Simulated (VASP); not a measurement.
# Vibrations of TaP: a test of the settings, part 2 of 3

Aim: test the modes of TaP against the numerical settings. The starting structure is a computed structure from the Materials Project.

VASP 6.6.1.

### Step 2. Reference modes (continued)

Level of this step: LDA; plane waves and PAW (Ta_pv, P) (VASP).

From OUTCAR (step 2):

```text
ion  position               nearest neighbor table
   1  0.749  0.251  0.501-   4 2.50   4 2.50   3 2.51   3 2.51   3 2.51   3 2.51   2 3.25   2 3.25
                             2 3.25   2 3.25
   2  0.499  0.001  0.001-   3 2.50   3 2.50   4 2.51   4 2.51   4 2.51   4 2.51   1 3.25   1 3.25
                             1 3.25   1 3.25
   3  0.167  0.833  0.667-   2 2.50   2 2.50   1 2.51   1 2.51   1 2.51   1 2.51
   4  0.917  0.583  0.167-   1 2.50   1 2.50   2 2.51   2 2.51   2 2.51   2 2.51

  LATTYP: Found a body centered tetragonal cell.
 ALAT       =     3.2932204812
 C/A-ratio  =     3.4100256218

 Subroutine GETGRP returns: Found  8 space group operations
 (whereof  4 operations were pure point group operations)

The static configuration has the point symmetry C_2v.
 The point group associated with its full space group is C_4v.

 Found    102 irreducible k-points:

   k-points           NKPTS =    102   k-points in BZ     NKDIM =    102   number of bands    NBANDS=     22

   dimension x,y,z NGX =    24 NGY =   24 NGZ =   42
   dimension x,y,z NGXF=    48 NGYF=   48 NGZF=   84

   ENCUT  =  450.0 eV  33.07 Ry    5.75 a.u.   5.70  5.70 10.51*2*pi/ulx,y,z

   NELECT =      32.0000    total number of electrons

 k-points in reciprocal lattice and weights: Automatic mesh
   0.00000000  0.00000000  0.00000000       0.001
   0.10000000  0.00000000 -0.00000000       0.008
   0.20000000  0.00000000 -0.00000000       0.008
   0.30000000  0.00000000  0.00000000       0.008
   0.40000000  0.00000000  0.00000000       0.008
   0.50000000  0.00000000 -0.00000000       0.004
   0.10000000  0.10000000  0.00000000       0.004
   0.20000000  0.10000000 -0.00000000       0.016
   0.30000000  0.10000000 -0.00000000       0.016
[...]
-0.10000000  0.10000000  0.40000000       0.004
   0.00000000  0.00000000  0.50000000       0.001

 average (electrostatic) potential at core
       1 -34.9869       2 -34.9869       3 -81.4723       4 -81.4723

  Total        0.0019114      0.0019114     -0.0040639      0.0000000      0.0000000      0.0000000
  in kB        0.0502899      0.0502899     -0.1069205      0.0000000      0.0000000      0.0000000
  external PRESSURE =      -0.0021136 kB  Pullay stress =       0.0000000 kB

  energy-cutoff  :      450.00
  volume of cell :       60.90
      direct lattice vectors                 reciprocal lattice vectors
     0.000000000 -3.293220481  0.000000000     0.000000000 -0.303654130  0.089047463
    -3.293220481  0.000000000  0.000000000    -0.303654130  0.000000000 -0.089047463
     1.646610241 -1.646610241 -5.614983109     0.000000000  0.000000000 -0.178094926

 POSITION                                       TOTAL-FORCE (eV/Angst)
 -----------------------------------------------------------------------------------
      0.00000     -3.29322     -2.81460        -0.000000      0.000000     -0.000223
      0.00000     -1.64661     -0.00710        -0.000000      0.000000     -0.000223
     -1.64661     -1.64661     -3.74368         0.000000     -0.000000      0.000223
     -1.64661     -3.29322     -0.93619         0.000000     -0.000000      0.000223
 -----------------------------------------------------------------------------------
    total drift:                               -0.000005      0.000005     -0.000112

 Eigenvectors and eigenvalues of the dynamical matrix
 ----------------------------------------------------

   1 f  =   12.406286 THz    77.950992 2PiTHz  413.829145 cm-1    51.308252 meV
             X         Y         Z           dx          dy          dz
      0.000000 -3.293220 -2.814596    -0.000000   -0.000000   -0.020245
      0.000000 -1.646610 -0.007104    -0.000000   -0.000000    0.020245
     -1.646610 -1.646610 -3.743682    -0.000000    0.000000   -0.706817
     -1.646610 -3.293220 -0.936191     0.000000   -0.000000    0.706817

   2 f  =   11.256555 THz    70.727022 2PiTHz  375.478263 cm-1    46.553350 meV
             X         Y         Z           dx          dy          dz
      0.000000 -3.293220 -2.814596    -0.000000    0.000000    0.270369
      0.000000 -1.646610 -0.007104    -0.000000   -0.000000    0.270369
     -1.646610 -1.646610 -3.743682    -0.000000   -0.000000   -0.653376
     -1.646610 -3.293220 -0.936191     0.000000    0.000000   -0.653376

   3 f  =   11.061240 THz    69.499819 2PiTHz  368.963245 cm-1    45.745592 meV
             X         Y         Z           dx          dy          dz
      0.000000 -3.293220 -2.814596     0.072133   -0.152794    0.000000
      0.000000 -1.646610 -0.007104     0.176143   -0.062572   -0.000000
     -1.646610 -1.646610 -3.743682     0.120912    0.625388   -0.000000
     -1.646610 -3.293220 -0.936191    -0.720957   -0.104884   -0.000000

   4 f  =   11.061240 THz    69.499819 2PiTHz  368.963245 cm-1    45.745592 meV
             X         Y         Z           dx          dy          dz
      0.000000 -3.293220 -2.814596    -0.062572   -0.176143   -0.000000
      0.000000 -1.646610 -0.007104    -0.152794   -0.072133    0.000000
     -1.646610 -1.646610 -3.743682    -0.104884    0.720957   -0.000000
     -1.646610 -3.293220 -0.936191     0.625388   -0.120912   -0.000000

   5 f  =   10.058488 THz    63.199342 2PiTHz  335.515035 cm-1    41.598544 meV
             X         Y         Z           dx          dy          dz
      0.000000 -3.293220 -2.814596    -0.346560   -0.015631   -0.000000
      0.000000 -1.646610 -0.007104    -0.031201   -0.173625    0.000000
     -1.646610 -1.646610 -3.743682     0.818095    0.047547    0.000000
     -1.646610 -3.293220 -0.936191     0.094906    0.409861    0.000000

   6 f  =   10.058488 THz    63.199342 2PiTHz  335.515035 cm-1    41.598544 meV
             X         Y         Z           dx          dy          dz
      0.000000 -3.293220 -2.814596     0.173625   -0.031201    0.000000
      0.000000 -1.646610 -0.007104     0.015631   -0.346560    0.000000
     -1.646610 -1.646610 -3.743682    -0.409861    0.094906    0.000000
     -1.646610 -3.293220 -0.936191    -0.047547    0.818095    0.000000

   7 f  =    5.693065 THz    35.770580 2PiTHz  189.900194 cm-1    23.544613 meV
             X         Y         Z           dx          dy          dz
      0.000000 -3.293220 -2.814596    -0.000000   -0.000000    0.706817
      0.000000 -1.646610 -0.007104    -0.000000    0.000000   -0.706817
     -1.646610 -1.646610 -3.743682    -0.000000    0.000000   -0.020245
     -1.646610 -3.293220 -0.936191     0.000000    0.000000    0.020245

   8 f  =    4.307256 THz    27.063285 2PiTHz  143.674582 cm-1    17.813370 meV
             X         Y         Z           dx          dy          dz
      0.000000 -3.293220 -2.814596    -0.161974   -0.696169   -0.000000
      0.000000 -1.646610 -0.007104     0.181141    0.622505    0.000000
     -1.646610 -1.646610 -3.743682    -0.063721   -0.066732    0.000000
     -1.646610 -3.293220 -0.936191     0.017364    0.244895    0.000000

   9 f  =    4.307256 THz    27.063285 2PiTHz  143.674582 cm-1    17.813370 meV
             X         Y         Z           dx          dy          dz
      0.000000 -3.293220 -2.814596     0.622505   -0.181141   -0.000000
      0.000000 -1.646610 -0.007104    -0.696169    0.161974    0.000000
     -1.646610 -1.646610 -3.743682     0.244895   -0.017364    0.000000
     -1.646610 -3.293220 -0.936191    -0.066732    0.063721    0.000000

  10 f/i=    0.000263 THz     0.001650 2PiTHz    0.008761 cm-1     0.001086 meV
             X         Y         Z           dx          dy          dz
      0.000000 -3.293220 -2.814596    -0.606966    0.241837    0.000000
      0.000000 -1.646610 -0.007104    -0.607010    0.241819    0.000000
     -1.646610 -1.646610 -3.743682    -0.251137    0.100060    0.000000
     -1.646610 -3.293220 -0.936191    -0.251150    0.100055    0.000000

  11 f/i=    0.000263 THz     0.001650 2PiTHz    0.008761 cm-1     0.001086 meV
             X         Y         Z           dx          dy          dz
      0.000000 -3.293220 -2.814596     0.241819    0.607010    0.000000
      0.000000 -1.646610 -0.007104     0.241837    0.606966    0.000000
     -1.646610 -1.646610 -3.743682     0.100055    0.251150    0.000000
     -1.646610 -3.293220 -0.936191     0.100060    0.251137    0.000000

  12 f/i=    0.000651 THz     0.004090 2PiTHz    0.021711 cm-1     0.002692 meV
             X         Y         Z           dx          dy          dz
      0.000000 -3.293220 -2.814596     0.000000    0.000000   -0.653376
      0.000000 -1.646610 -0.007104     0.000000    0.000000   -0.653376
     -1.646610 -1.646610 -3.743682     0.000000    0.000000   -0.270369
     -1.646610 -3.293220 -0.936191     0.000000    0.000000   -0.270369

 ELASTIC MODULI CONTR FROM IONIC RELAXATION (kBar)
 Direction    XX          YY          ZZ          XY          YZ          ZX
 --------------------------------------------------------------------------------
 XX        -112.6429     36.5835     91.8058      0.0000     -0.0000      0.0000
 YY          36.5835   -112.6429     91.8058      0.0000     -0.0000     -0.0000
 ZZ          91.8058     91.8058   -221.6242      0.0000      0.0000      0.0000
 XY           0.0000      0.0000      0.0000      0.0000      0.0000      0.0000
 YZ          -0.0000     -0.0000      0.0000      0.0000   -596.6046     -0.0000
 ZX           0.0000     -0.0000      0.0000      0.0000     -0.0000   -588.9175
 --------------------------------------------------------------------------------
```

Energies printed during the response cycles are not total energies of the cell.

Reference: the zone-centre modes are B1 (2) 413.8, A1 375.5, E (3) 369.0, E (2) 335.5, B1 (1) 189.9, E (1) 143.7 cm⁻¹.

### Step 3. Modes with a 6×6×6 mesh

Against step 2 the input has a 6×6×6 mesh.

INCAR reads:

```
SYSTEM = TaP
PREC = Accurate
ENCUT = 450
EDIFF = 1E-08
NELM = 100
ISMEAR = 0
SIGMA = 0.05
LREAL = .FALSE.
ALGO = Normal
GGA = CA
NBANDS = 22
LASPH = .TRUE.
LORBIT = 11
LWAVE = .FALSE.
LCHARG = .FALSE.
KPAR = 8
IBRION = 8
ISIF = 2
```

POSCAR reads:

```
TaP
1.0
    0.0000000000     -3.2932204812      0.0000000000
   -3.2932204812      0.0000000000      0.0000000000
    1.6466102406     -1.6466102406     -5.6149831095
Ta P
2 2
Direct
    0.7493673938      0.2506326062      0.5012652124
    0.4993673938      0.0006326062      0.0012652124
    0.1666345962      0.8333654038      0.6667308076
    0.9166345962      0.5833654038      0.1667308076
```

KPOINTS reads:

```
Automatic mesh
0
Gamma
6 6 6
0 0 0
```

Potentials, in the order of the species: Ta_pv and P (LDA family, release 64).

Launch:

```sh
$ mpirun -np 8 vasp_std
```

Output:

```text
[banner, memory and clock lines left out]
running    8 mpi-ranks, on    1 nodes
[...]
[... a notice as in an earlier step ...]

 LDA part: xc-table for (Slater(with rela. corr.)+CA(PZ))
 , standard interpolation
 POSCAR, INCAR and KPOINTS ok, starting setup
[...]
entering main loop
       N       E                     dE             d eps       ncg     rms          rms(c)
DAV:   1     0.217146668948E+03    0.21715E+03   -0.15527E+04  1320   0.128E+03
DAV:   2    -0.342459747932E+02   -0.25139E+03   -0.24169E+03  1526   0.357E+02
DAV:   3    -0.437116867867E+02   -0.94657E+01   -0.91582E+01  1708   0.624E+01
DAV:   4    -0.438844334003E+02   -0.17275E+00   -0.17213E+00  1614   0.827E+00
[...]
DAV:  12    -0.418468537995E+02    0.16945E-05   -0.10836E-05  1610   0.239E-02    0.294E-03
DAV:  13    -0.418468537087E+02    0.90852E-07   -0.66909E-07  1650   0.536E-03    0.101E-03
DAV:  14    -0.418468537114E+02   -0.26980E-08   -0.18986E-08  1268   0.104E-03
   1 F= -.41846854E+02 E0= -.41846450E+02  d E =-.807812E-03
[...]
RMM:  13    -0.509369116097E-01   -0.74177E-07   -0.40852E-09  5899   0.216E-05    0.126E-05
RMM:  14    -0.509369005829E-01    0.11027E-07    0.20074E-08  5850   0.141E-05    0.869E-07
RMM:  15    -0.509368935051E-01    0.70778E-08    0.11426E-08  4928   0.119E-05    0.922E-07
 first order change of Fermi-energy   0.12349E-04
 force on displaced ion       3 direction 2 :  -0.000 -12.745   0.002
 Linear response progress:
  Degree of freedom:   6/  6
       N       E                     dE             d eps       ncg     rms          rms(c)
RMM:   1    -0.636250791081E-01   -0.63625E-01    0.60426E-02  4897   0.149E+00
RMM:   2    -0.616157917770E-01    0.20093E-02   -0.38531E-03  3374   0.331E-01    0.248E-01
RMM:   3    -0.615595110166E-01    0.56281E-04   -0.16512E-03  3591   0.184E-01    0.182E-01
RMM:   4    -0.615307583472E-01    0.28753E-04   -0.23553E-04  3412   0.801E-02    0.110E-01
[...]
RMM:  10    -0.616828223237E-01   -0.22488E-06    0.60526E-08  3855   0.179E-04    0.699E-05
RMM:  11    -0.616828415195E-01   -0.19196E-07    0.14527E-07  3872   0.625E-05    0.139E-05
RMM:  12    -0.616828354857E-01    0.60337E-08    0.89879E-08  3790   0.289E-05    0.869E-06
 first order change of Fermi-energy   0.12773E+00
 force on displaced ion       3 direction 3 :  -0.000   0.000 -16.536
 Linear response finished
```

Elapsed: 1.9 min, on 8 MPI ranks of Intel Xeon Platinum 8375C at 2.90GHz (Ice Lake), shared host; peak memory 2.5 GiB.

From OUTCAR (step 3):

```text
  Total       -0.0085224     -0.0085224      0.2761189      0.0000000      0.0000000      0.0000000
  in kB       -0.2242254     -0.2242254      7.2646830      0.0000000      0.0000000      0.0000000
  external PRESSURE =       2.2720774 kB  Pullay stress =       0.0000000 kB

 POSITION                                       TOTAL-FORCE (eV/Angst)
 -----------------------------------------------------------------------------------
      0.00000     -3.29322     -2.81460         0.000000     -0.000000     -0.023395
      0.00000     -1.64661     -0.00710         0.000000     -0.000000     -0.023395
     -1.64661     -1.64661     -3.74368        -0.000000      0.000000      0.023395
     -1.64661     -3.29322     -0.93619        -0.000000      0.000000      0.023395
 -----------------------------------------------------------------------------------
    total drift:                               -0.000005      0.000005     -0.000112

[... 1 part as in an earlier step ...]

[... 1 further part left out ...]
```

With a 6×6×6 mesh the modes are at the top B1 (2) 411.7, A1 376.4 cm⁻¹, at the bottom B1 (1) 186.4, E (1) 140.0 cm⁻¹, with 2 more of the listed ones between; the largest shift is -17.4 cm⁻¹, in E (3), from the reference.

### Step 4. Modes with a cutoff of 260 eV

Against step 2 the input has ENCUT = 260.

Edit INCAR of step 3 so:

```diff
@@ -2,3 +2,3 @@
 PREC = Accurate
-ENCUT = 450
+ENCUT = 260
 EDIFF = 1E-08
```

POSCAR is that of step 3.

KPOINTS reads:

```
Automatic mesh
0
Gamma
10 10 10
0 0 0
```

Launch:

```sh
$ mpirun -np 8 vasp_std
```

Output:

```text
[... set-up lines as in an earlier step ...]
 entering main loop
       N       E                     dE             d eps       ncg     rms          rms(c)
DAV:   1     0.154004235872E+03    0.15400E+03   -0.11592E+04  4616   0.863E+02
DAV:   2    -0.376508865964E+02   -0.19166E+03   -0.18440E+03  5406   0.277E+02
DAV:   3    -0.437672704188E+02   -0.61164E+01   -0.60120E+01  5750   0.484E+01
DAV:   4    -0.438572001095E+02   -0.89930E-01   -0.89730E-01  5496   0.580E+00
[...]
DAV:  12    -0.418312446492E+02    0.11962E-05   -0.80199E-06  5522   0.199E-02    0.299E-03
DAV:  13    -0.418312445893E+02    0.59989E-07   -0.42637E-07  5658   0.401E-03    0.132E-03
DAV:  14    -0.418312445895E+02   -0.24511E-09   -0.14534E-08  3894   0.838E-04
   1 F= -.41831245E+02 E0= -.41830880E+02  d E =-.728315E-03
 Linear response reoptimize wavefunctions to high precision
DAV:   1    -0.418312445877E+02    0.17608E-08   -0.59183E-09  4768   0.624E-04
DAV:   2    -0.418312445877E+02   -0.45475E-12   -0.32863E-10  3474   0.135E-04
 Linear response DOF=           6
 Linear response progress:
[...]
RMM:  12    -0.501296826075E-01    0.60789E-07   -0.24101E-08 24731   0.355E-05    0.641E-06
RMM:  13    -0.501297445541E-01   -0.61947E-07   -0.22061E-08 23620   0.245E-05    0.124E-05
RMM:  14    -0.501297362068E-01    0.83473E-08   -0.27164E-09 23657   0.190E-05    0.106E-06
 first order change of Fermi-energy   0.18961E-04
 force on displaced ion       3 direction 2 :   0.000 -14.288   0.001
 Linear response progress:
  Degree of freedom:   6/  6
       N       E                     dE             d eps       ncg     rms          rms(c)
RMM:   1    -0.628711171603E-01   -0.62871E-01    0.65050E-02 18117   0.147E+00
RMM:   2    -0.612016287886E-01    0.16695E-02   -0.34386E-03 12571   0.312E-01    0.262E-01
RMM:   3    -0.611718621485E-01    0.29767E-04   -0.15063E-03 13483   0.177E-01    0.187E-01
RMM:   4    -0.611540234402E-01    0.17839E-04   -0.25897E-04 12665   0.781E-02    0.114E-01
[...]
RMM:  10    -0.612939853274E-01   -0.66264E-07    0.11720E-07 13704   0.167E-04    0.647E-05
RMM:  11    -0.612940499140E-01   -0.64587E-07    0.44261E-08 14714   0.639E-05    0.141E-05
RMM:  12    -0.612940465053E-01    0.34088E-08    0.25305E-09 13923   0.311E-05    0.716E-06
 first order change of Fermi-energy   0.14322E+00
 force on displaced ion       3 direction 3 :  -0.000  -0.000 -16.645
 Linear response finished
```

Elapsed: 2.3 min, on 8 MPI ranks; peak memory 3.1 GiB; 18 min of CPU time.

Parts of OUTCAR (step 4):

```text
  Total       -0.2857795     -0.2857795     -0.3042838      0.0000000      0.0000000      0.0000000
  in kB       -7.5188534     -7.5188534     -8.0057019      0.0000000      0.0000000      0.0000000
  external PRESSURE =      -7.6811362 kB  Pullay stress =       0.0000000 kB

 POSITION                                       TOTAL-FORCE (eV/Angst)
 -----------------------------------------------------------------------------------
      0.00000     -3.29322     -2.81460         0.000000      0.000000     -0.001235
      0.00000     -1.64661     -0.00710        -0.000000     -0.000000     -0.001235
     -1.64661     -1.64661     -3.74368         0.000000      0.000000      0.001235
     -1.64661     -3.29322     -0.93619        -0.000000     -0.000000      0.001235
 -----------------------------------------------------------------------------------
    total drift:                                0.000023     -0.000024      0.000349

[... 1 part as in an earlier step ...]

[... 1 further part left out ...]
```

With a cutoff of 260 eV the modes are at the top B1 (2) 415.0, A1 375.1 cm⁻¹, at the bottom B1 (1) 190.0, E (1) 143.7 cm⁻¹, with 2 more of the listed ones between; the largest shift is +1.2 cm⁻¹, in B1 (2), from the reference.

[end of part 2 of 3]

[Lines on the potential files, build, host, timing and source positions are cut from VASP's logs without a mark.]

[Logs are printed without paths, hosts, clocks, repeated set-up lines and the standing remarks that a program may print on its own settings, such as how far it seeks lower states.]

[Hosts, paths, dates, database ids (printed as entryN), source tags and the programs' standing remarks are cut or masked in the printed files.]
